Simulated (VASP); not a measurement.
Set up this calculation in VASP 6.6.1, as the native input.

```yaml
Task: relaxation of the atoms
Functional: PBE
Potentials_or_basis: VASP PAW PBE potentials, release 64 (Zr_sv, N)
Cutoff: 520 eV
k_mesh: 1 × 1 × 1
Occupations: gaussian, width 0.1 eV
Spin: no spin polarisation
Dipole_correction: no
Further_INCAR_settings: LREAL = Auto; ALGO = Normal; EDIFF = 1e-06; IBRION = 2; EDIFFG = -0.025; NSW = 65
```

The structure of Zr7N8 (a cell with a defect) lies in POSCAR:

```
Zr7N8
1.0
    0.0000000000      4.5945978683     -4.5945978683
    4.5945978683      4.5945978683      0.0000000000
    4.5945978683      0.0000000000     -4.5945978683
Zr N
7 8
Direct
    0.2500000000      0.2500000000      0.2500000000
    0.7500000000      0.7500000000      0.2500000000
    0.7500000000      0.2500000000      0.2500000000
    0.2500000000      0.7500000000      0.7500000000
    0.2500000000      0.2500000000      0.7500000000
    0.7500000000      0.7500000000      0.7500000000
    0.7500000000      0.2500000000      0.7500000000
    0.5000000000      0.5000000000      0.0000000000
    0.5000000000      0.0000000000      0.0000000000
    1.0000000000      0.5000000000      0.0000000000
    1.0000000000      0.0000000000      0.0000000000
    0.5000000000      0.5000000000      0.5000000000
    0.5000000000      0.0000000000      0.5000000000
    1.0000000000      0.5000000000      0.5000000000
    1.0000000000      0.0000000000      0.5000000000
```

The input as run:

INCAR

```
SYSTEM = Zr7N8
PREC = Accurate ; ENCUT = 520
EDIFF = 1E-6 ; ISMEAR = 0
SIGMA = 0.1 ; LREAL = Auto
LASPH = .TRUE. ; NELM = 100
ALGO = Normal ; ISIF = 2
LWAVE = .FALSE. ; LCHARG = .FALSE.
GGA = PE ; IBRION = 2
NSW = 65 ; EDIFFG = -0.025
```

KPOINTS

```
regular mesh
0
G
  1 1 1
  0 0 0
```

Potentials or basis: VASP PAW PBE potentials, release 64 (Zr_sv, N).

Run with:

```sh
$ cat potpaw_PBE.64/Zr_sv/POTCAR potpaw_PBE.64/N/POTCAR > POTCAR
$ mpirun -np 1 vasp_gam > vasp.out
```

Results of the run:

- Energy gained by relaxing: 24.7 meV/atom
- Ionic steps: 3
- Pressure after relaxing: -2.2 GPa
- Largest force after relaxing: 0.010 eV/Å
- Band gap on the k mesh: zero (filled and empty bands touch)

Caveat: the k points lie up to 1.18 Å⁻¹ apart.

It took 2.1 min on 1 thread of Intel Xeon 6975P-C (shared host), peak memory 0.33 GiB.
